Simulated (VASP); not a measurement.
# Ag3Au (I4/mmm) in VASP: further runs

The runs below take Ag3Au through single point, with PBEsol.

Everything below comes from runs of VASP 6.6.1. Logs are shortened: lines on timing, memory, paths and dates and some standing lists are left out, and cuts for length are marked.

**1. The cell of the first run**

The structure is tetragonal, space group I4/mmm (No. 139). Conventional cell: a = 4.146 Å, b = 4.146 Å, c = 8.249 Å, α = 90.00°, β = 90.00°, γ = 90.00°. Within 3.9 Å of Au (site symmetry 4/mmm) lie 12 Ag at 2.92 to 2.93 Å. Ag (site symmetry 4/mmm) has 8 Ag at 2.92 Å and 4 Au at 2.93 Å within 3.9 Å. Ag (site symmetry -4m2) has 4 Au at 2.92 Å and 8 Ag at 2.92 to 2.93 Å within 3.9 Å.

**2. Single point, PBEsol (17.73 Å³/atom)**

Contents of INCAR:

```
SYSTEM = Ag3Au
ALGO = Fast ; EDIFF = 1E-6
ENCUT = 520 ; GGA = PS
ISIF = 2 ; ISMEAR = -1
LASPH = .TRUE. ; LCHARG = .FALSE.
LREAL = .FALSE. ; LWAVE = .FALSE.
NBANDS = 30 ; NELM = 100
PREC = Accurate ; SIGMA = 0.05
```

Contents of KPOINTS:

```
k-points
0
G
  9 9 9
  0 0 0
```

Contents of POSCAR:

```
Ag3Au
1.0
   -2.0731404770      2.0731404770      4.1247377381
    2.0731404770     -2.0731404770      4.1247377381
    2.0731404770      2.0731404770     -4.1247377381
Au Ag
1 3
Direct
    0.0000000000      0.0000000000      0.0000000000
    0.5000000000      0.5000000000      0.0000000000
    0.2500000000      0.7500000000      0.5000000000
    0.7500000000      0.2500000000      0.5000000000
```

Potentials or basis: VASP PAW PBE potentials, release 64 (Au, Ag).

Command:

```sh
$ cat potpaw_PBE.64/Au/POTCAR potpaw_PBE.64/Ag/POTCAR > POTCAR
$ mpirun -np 1 vasp_std > vasp.out
```

OUTCAR:

```text
SYSTEM = Ag3Au
   EDIFF = 1E-6
   ENCUT = 520
   GGA = PS
   ISIF = 2
   ISMEAR = -1
   LASPH = .TRUE.
   LREAL = .FALSE.
   NELM = 100
   PREC = Accurate

 ion  position               nearest neighbor table
   1  0.000  0.000  0.000-   4 2.92   3 2.92   3 2.92   4 2.92   3 2.92   4 2.92   4 2.92   3 2.92
                             2 2.93   2 2.93   2 2.93   2 2.93
   2  0.500  0.500  0.000-   3 2.92   4 2.92   3 2.92   4 2.92   3 2.92   4 2.92   3 2.92   4 2.92
                             1 2.93   1 2.93   1 2.93   1 2.93
   3  0.250  0.750  0.500-   1 2.92   2 2.92   1 2.92   2 2.92   1 2.92   2 2.92   1 2.92   2 2.92
                             4 2.93   4 2.93   4 2.93   4 2.93
   4  0.750  0.250  0.500-   2 2.92   1 2.92   1 2.92   2 2.92   1 2.92   2 2.92   2 2.92   1 2.92
                             3 2.93   3 2.93   3 2.93   3 2.93

  LATTYP: Found a body centered tetragonal cell.
 ALAT       =     4.1462809540
 C/A-ratio  =     1.9896084148

  Lattice vectors:

 A1 = (  -2.0731404770,   2.0731404770,   4.1247377381)
 A2 = (   2.0731404770,  -2.0731404770,   4.1247377381)
 A3 = (   2.0731404770,   2.0731404770,  -4.1247377381)

Analysis of symmetry for initial positions (statically):
=====================================================================
 Subroutine PRICEL returns:
 Original cell was already a primitive cell.

 Routine SETGRP: Setting up the symmetry group for a
 body centered tetragonal supercell.

 Subroutine GETGRP returns: Found 16 space group operations
 (whereof 16 operations were pure point group operations)
 out of a pool of 16 trial point group operations.

The static configuration has the point symmetry D_4h.

Analysis of symmetry for dynamics (positions and initial velocities):
=====================================================================
 Subroutine PRICEL returns:
 Original cell was already a primitive cell.

 Routine SETGRP: Setting up the symmetry group for a
 body centered tetragonal supercell.

 Subroutine GETGRP returns: Found 16 space group operations
 (whereof 16 operations were pure point group operations)
 out of a pool of 16 trial point group operations.

The dynamic configuration has the point symmetry D_4h.

 Subroutine INISYM returns: Found 16 space group operations
 (whereof 16 operations are pure point group operations),
 and found     1 'primitive' translations

----------------------------------------------------------------------------------------

[... 92 lines left out ...]
   LSORBIT =      F    spin-orbit coupling
   LASPH  =      T    aspherical Exc in radial PAW
   ENCUT  =  520.0 eV  38.22 Ry    6.18 a.u.   9.41  9.41  9.41*2*pi/ulx,y,z
   NELM   =    100;   NELMIN=  2; NELMDL= -5     # of ELM steps
   EDIFF  = 0.1E-05   stopping-criterion for ELM
   LREAL  =      F    real-space projection
   EDIFFG = 0.1E-04   stopping-criterion for IOM
   NSW    =      0    number of steps for IOM
   IBRION =     -1    ionic relax: 0-MD 1-quasi-New 2-CG
   NFREE  =      0    steps in history (QN), initial steepest desc. (CG)
   ISIF   =      2    stress and relaxation
   ISYM   =      2    0-nonsym 1-usesym 2-fastsym
   POTIM  = 0.5000    time-step for ionic-motion
   TEBEG  =    0.0;   TEEND  =   0.0 temperature during run
   PSTRESS=    0.0 pullay stress
   NELECT =      44.0000    total number of electrons
   NUPDOWN=      -1.0000    fix difference up-down
   EMIN   =  10.00;   EMAX   =-10.00  energy-range for DOS
   EFERMI =   0.00;   METHOD = LEGACY
   ISMEAR =    -1;   SIGMA  =   0.05  broadening in eV -4-tet -1-fermi 0-gaus
   EFERMI_NEDOS =   21; number of points for ismear=-14 and -15
   IALGO  =     68    algorithm
   IMIX   =      4    mixing-type and parameters
     AMIX     =   0.40;   BMIX     =  1.00
     AMIX_MAG =   1.60;   BMIX_MAG =  1.00
  volume/ion in A,a.u.               =      17.73       119.63
  Fermi-wavevector in a.u.,A,eV,Ry     =   1.396329  2.638679 26.527755  1.949735
  Thomas-Fermi vector in A             =   2.519694
   LORBIT       =      0    0 simple, 1 ext, 2 COOP (PROOUT), +10 PAW based schemes
   GGA     = PS    functional components
   LHFCALC =     F    Hartree Fock is set to
   AEXX    =    0.0000 exact exchange contribution
   IVDW    =     0    specifies the selected vdW correction
   LEPSILON=     F    determine dielectric tensor
   LRPA    =     F    only Hartree local field effects (RPA)
 non-spin polarized calculation
 RMM-DIIS sequential band-by-band and
  energy-cutoff  :      520.00
  volume of cell :       70.91
 maximum number of plane-waves:      1933
 NGX is ok and might be reduce to    40
   NGX = 19   NGY = 19   NGZ = 19

 number of electron      44.0000004 magnetization

 Free energy of the ion-electron system (eV)
  ---------------------------------------------------
  ext. energy  EPLUGINS =         0.00000000
  ---------------------------------------------------
  free energy    TOTEN  =       -13.94752731 eV

  energy without entropy =      -13.93985000  energy(sigma->0) =      -13.94368865

 E-fermi :   7.8308     XC(G=0): -12.2998

 val. band max:        7.7851318790   @ k =  -0.4444  -0.4444   0.1111
 cond. band min:       7.8340052016   @ k =  -0.2222  -0.4444   0.2222
 fundamental gap:      0.0488733227
 Fermi energy:         7.8308307266

 k-point     1 :       0.0000    0.0000    0.0000
  band No.  band energies     occupation
      1      -0.1682      2.00000
      2       1.6545      2.00000
      3       1.8146      2.00000
      4       2.4349      2.00000
      5       2.4505      2.00000
      6       3.0179      2.00000
[... 781 lines left out ...]
     29      17.9361      0.00000
     30      18.2541      0.00000

 [... further k-points ...]
[... 5 lines left out ...]
  --------------------------------------------------------------------------------------
  -------------------------------------------------------------------------------------
  Total       -3.0175379     -3.0175379     -3.0638620      0.0000000      0.0000000      0.0000000
  in kB      -68.1788277    -68.1788277    -69.2254812      0.0000000      0.0000000      0.0000000
  external PRESSURE =     -68.5277122 kB  Pullay stress =       0.0000000 kB

 VOLUME and BASIS-vectors are now :
 -----------------------------------------------------------------------------
  energy-cutoff  :      520.00
  volume of cell :       70.91
      direct lattice vectors                 reciprocal lattice vectors
    -2.073140477  2.073140477  4.124737738     0.000000000  0.241179990  0.121219828
     2.073140477 -2.073140477  4.124737738     0.241179990  0.000000000  0.121219828
     2.073140477  2.073140477 -4.124737738     0.241179990  0.241179990  0.000000000

 POSITION                                       TOTAL-FORCE (eV/Angst)
 -----------------------------------------------------------------------------------
      0.00000      0.00000      0.00000        -0.000000      0.000000      0.000000
      0.00000      0.00000      4.12474        -0.000000      0.000000      0.000000
      2.07314      0.00000      2.06237        -0.000000      0.000000      0.000000
      0.00000      2.07314      2.06237         0.000000     -0.000000     -0.000000
 -----------------------------------------------------------------------------------
    total drift:                               -0.000000     -0.000000      0.000000

  FREE ENERGIE OF THE ION-ELECTRON SYSTEM (eV)
  ---------------------------------------------------
  free  energy   TOTEN  =       -13.9475273064 eV

  energy  without entropy=      -13.9398499989  energy(sigma->0) =      -13.94368865
```

OSZICAR:

```text
N       E                     dE             d eps       ncg     rms          rms(c)
DAV:   1     0.291506304505E+03    0.29151E+03   -0.22709E+04  4540   0.144E+03
DAV:   2    -0.844766063359E+01   -0.29995E+03   -0.28455E+03  4740   0.330E+02
DAV:   3    -0.152665493092E+02   -0.68189E+01   -0.67706E+01  5148   0.547E+01
DAV:   4    -0.152983127151E+02   -0.31763E-01   -0.31759E-01  4800   0.371E+00
DAV:   5    -0.152985980059E+02   -0.28529E-03   -0.28529E-03  5202   0.384E-01    0.113E+01
RMM:   6    -0.139968957598E+02    0.13017E+01   -0.36261E+00  4500   0.124E+01    0.692E+00
RMM:   7    -0.139611008477E+02    0.35795E-01   -0.16089E-01  4575   0.242E+00    0.404E+00
RMM:   8    -0.139490493658E+02    0.12051E-01   -0.18650E-02  4575   0.826E-01    0.340E-01
RMM:   9    -0.139475150399E+02    0.15343E-02   -0.35105E-03  4694   0.339E-01    0.116E-01
RMM:  10    -0.139475358398E+02   -0.20800E-04   -0.61227E-04  4783   0.128E-01    0.774E-02
RMM:  11    -0.139475268139E+02    0.90260E-05   -0.11766E-04  4787   0.646E-02    0.124E-02
RMM:  12    -0.139475270742E+02   -0.26036E-06   -0.13348E-05  4707   0.209E-02    0.693E-03
RMM:  13    -0.139475273064E+02   -0.23215E-06   -0.29686E-06  3650   0.944E-03
   1 F= -.13947527E+02 E0= -.13943689E+02  d E =-.767731E-02
```

It took 3.2 min on 1 thread of AMD EPYC 9R45 (Zen 5), shared host; peak memory 0.3 GiB.

Results:

- Free energy: -13.9475 eV
- Pressure: -6.9 GPa
- Band gap on the k mesh: zero (bands 22 and 23 overlap by 4.33 eV)

Stress tensor (GPa, compression positive):
```
-6.82  0.00  0.00
 0.00 -6.82  0.00
 0.00  0.00 -6.92
```

Caveat: the cell stands under tension; the PAW data sets were made with another functional, which shifts forces and pressure a little; spin-orbit coupling is left out, which moves the levels of the heavy elements.

**3. Single point, PBEsol (18.08 Å³/atom)**

This run uses another cell than the first one, of 18.08 Å³/atom.

Contents of INCAR:

```
SYSTEM = Ag3Au
PREC = Accurate
ENCUT = 520
EDIFF = 1E-6
ISMEAR = -1
SIGMA = 0.05
LREAL = .FALSE.
LASPH = .TRUE.
NELM = 100
ALGO = Fast
ISIF = 2
LWAVE = .FALSE.
LCHARG = .FALSE.
GGA = PS
NBANDS = 30
```

Contents of KPOINTS:

```
regular mesh
0
G
  9 9 9
  0 0 0
```

Contents of POSCAR:

```
Ag3Au
1.0
   -2.0866028053      2.0866028053      4.1515224999
    2.0866028053     -2.0866028053      4.1515224999
    2.0866028053      2.0866028053     -4.1515224999
Au Ag
1 3
Direct
    0.0000000000      0.0000000000      0.0000000000
    0.5000000000      0.5000000000      0.0000000000
    0.2500000000      0.7500000000      0.5000000000
    0.7500000000      0.2500000000      0.5000000000
```

Potentials or basis: VASP PAW PBE potentials, release 64 (Au, Ag).

Command:

```sh
$ cat potpaw_PBE.64/Au/POTCAR potpaw_PBE.64/Ag/POTCAR > POTCAR
$ mpirun -np 1 vasp_std > vasp.out
```

OUTCAR:

```text
SYSTEM = Ag3Au
   PREC = Accurate
   ENCUT = 520
   EDIFF = 1E-6
   ISMEAR = -1
   LREAL = .FALSE.
   LASPH = .TRUE.
   NELM = 100
   ISIF = 2
   GGA = PS

 ion  position               nearest neighbor table
   1  0.000  0.000  0.000-   4 2.94   3 2.94   3 2.94   4 2.94   3 2.94   4 2.94   4 2.94   3 2.94
                             2 2.95   2 2.95   2 2.95   2 2.95
   2  0.500  0.500  0.000-   3 2.94   4 2.94   3 2.94   4 2.94   3 2.94   4 2.94   3 2.94   4 2.94
                             1 2.95   1 2.95   1 2.95   1 2.95
[... 993 lines left out ...]
 [... further k-points ...]
[... 5 lines left out ...]
  --------------------------------------------------------------------------------------
  -------------------------------------------------------------------------------------
  Total       -3.8233861     -3.8233861     -3.8715704      0.0000000     -0.0000000      0.0000000
  in kB      -84.7250395    -84.7250395    -85.7927885      0.0000000     -0.0000000      0.0000000
  external PRESSURE =     -85.0809558 kB  Pullay stress =       0.0000000 kB

 VOLUME and BASIS-vectors are now :
 -----------------------------------------------------------------------------
  energy-cutoff  :      520.00
  volume of cell :       72.30
      direct lattice vectors                 reciprocal lattice vectors
    -2.086602805  2.086602805  4.151522500     0.000000000  0.239623947  0.120437743
     2.086602805 -2.086602805  4.151522500     0.239623947  0.000000000  0.120437743
     2.086602805  2.086602805 -4.151522500     0.239623947  0.239623947  0.000000000

 POSITION                                       TOTAL-FORCE (eV/Angst)
 -----------------------------------------------------------------------------------
      0.00000      0.00000      0.00000        -0.000000      0.000000     -0.000000
      0.00000      0.00000      4.15152        -0.000000      0.000000     -0.000000
      2.08660      0.00000      2.07576         0.000000     -0.000000     -0.000000
      0.00000      2.08660      2.07576        -0.000000     -0.000000      0.000000
 -----------------------------------------------------------------------------------
    total drift:                               -0.000000     -0.000000      0.000000

  FREE ENERGIE OF THE ION-ELECTRON SYSTEM (eV)
  ---------------------------------------------------
  free  energy   TOTEN  =       -13.8816980520 eV

  energy  without entropy=      -13.8734606177  energy(sigma->0) =      -13.87757933
```

It took 2.7 min on 1 thread of AMD EPYC 9R45 (Zen 5), shared host; peak memory 0.3 GiB.

Results:

```
Free energy            : -13.8817 eV
Pressure               : -8.5 GPa
Band gap on the k mesh : zero (bands 22 and 23 overlap by 4.31 eV)
```

Stress tensor (GPa, compression positive):
```
-8.47  0.00  0.00
 0.00 -8.47  0.00
 0.00  0.00 -8.58
```

Levels at points of the mesh, in eV from the Fermi level:
```
           k point  band 20  band 21  band 22  band 23  band 24  band 25
(0.00, 0.00, 0.00)    -2.34    -2.09     1.64     5.02     5.67     5.67
```

Caveat: the cell stands under tension; the PAW data sets were made with another functional, which shifts forces and pressure a little; spin-orbit coupling is left out, which moves the levels of the heavy elements.

**4. Single point, PBEsol (18.42 Å³/atom)**

This run uses another cell than the first one, of 18.42 Å³/atom.

Contents of INCAR:

```
SYSTEM = Ag3Au
PREC     = Accurate       ! precision mode
ENCUT    = 520            ! plane-wave cutoff, eV
EDIFF    = 1E-6           ! SCF threshold, eV
ISMEAR   = -1             ! smearing method
SIGMA    = 0.05           ! smearing width, eV
LREAL    = .False.        ! projectors in reciprocal space
LASPH    = .True.         ! aspherical terms in the spheres
NELM     = 100            ! most SCF steps
ALGO     = Fast           ! electronic algorithm
ISIF     = 2              ! what is computed and relaxed
LWAVE    = .False.        ! write WAVECAR
LCHARG   = .True.         ! write CHGCAR
GGA      = PS             ! functional
LELF     = .True.         ! ELF
LVHAR    = .True.       
NBANDS   = 30             ! bands
```

Contents of KPOINTS:

```
Automatic mesh
0
Gamma
  9 9 9
  0 0 0
```

Contents of POSCAR:

```
Ag3Au
1.0
   -2.0998936274      2.0998936274      4.1779660314
    2.0998936274     -2.0998936274      4.1779660314
    2.0998936274      2.0998936274     -4.1779660314
Au Ag
1 3
Direct
    0.0000000000      0.0000000000      0.0000000000
    0.5000000000      0.5000000000      0.0000000000
    0.2500000000      0.7500000000      0.5000000000
    0.7500000000      0.2500000000      0.5000000000
```

Command:

```sh
$ cat potpaw_PBE.64/Au/POTCAR potpaw_PBE.64/Ag/POTCAR > POTCAR
$ mpirun -np 1 vasp_std > vasp.out
```

Run time: 3.3 min. Hardware: 1 thread of AMD EPYC 9R45 (Zen 5), shared host; peak memory 0.3 GiB.

Results (log left out):

```yaml
Free_energy: -13.8026 eV
Pressure: -9.9 GPa
Band_gap_on_the_k_mesh: zero (bands 22 and 23 overlap by 4.28 eV)
```

Stress tensor (GPa, compression positive):
```
-9.88  0.00  0.00
 0.00 -9.88  0.00
 0.00  0.00 -9.99
```

Levels at points of the mesh, in eV from the Fermi level:
```
           k point  band 19  band 20  band 21  band 22  band 23  band 24  band 25  band 26
(0.00, 0.00, 0.00)    -2.34    -2.34    -2.09     1.66     4.89     5.60     5.60     6.06
```

Caveat: the cell stands under tension; the PAW data sets were made with another functional, which shifts forces and pressure a little; spin-orbit coupling is left out, which moves the levels of the heavy elements.

**5. The runs side by side**

```tsv
cell	gap on the mesh (eV)	pressure (GPa)
a = 5.061 Å, angles 131.6, 131.6, 70.8°, 4 atoms	none	-6.9
a = 5.093 Å, angles 131.6, 131.6, 70.8°, 4 atoms	none	-8.5
a = 5.126 Å, angles 131.6, 131.6, 70.8°, 4 atoms	none	-9.9
```

Alike in all rows: task single point; level PBEsol; potentials or basis VASP PAW PBE potentials, release 64 (Au, Ag); no spin polarisation; k mesh 9 × 9 × 9; cutoff (eV) 520; smearing fermi-dirac 0.05 eV.

Caveats: the cell stands under tension; the PAW data sets were made with another functional, which shifts forces and pressure a little; spin-orbit coupling is left out, which moves the levels of the heavy elements.

Total energies depend on the potentials used, so only differences within one code and one set of settings carry meaning.

The gap in the log of VASP goes by the Fermi energy; the results here count the filled bands.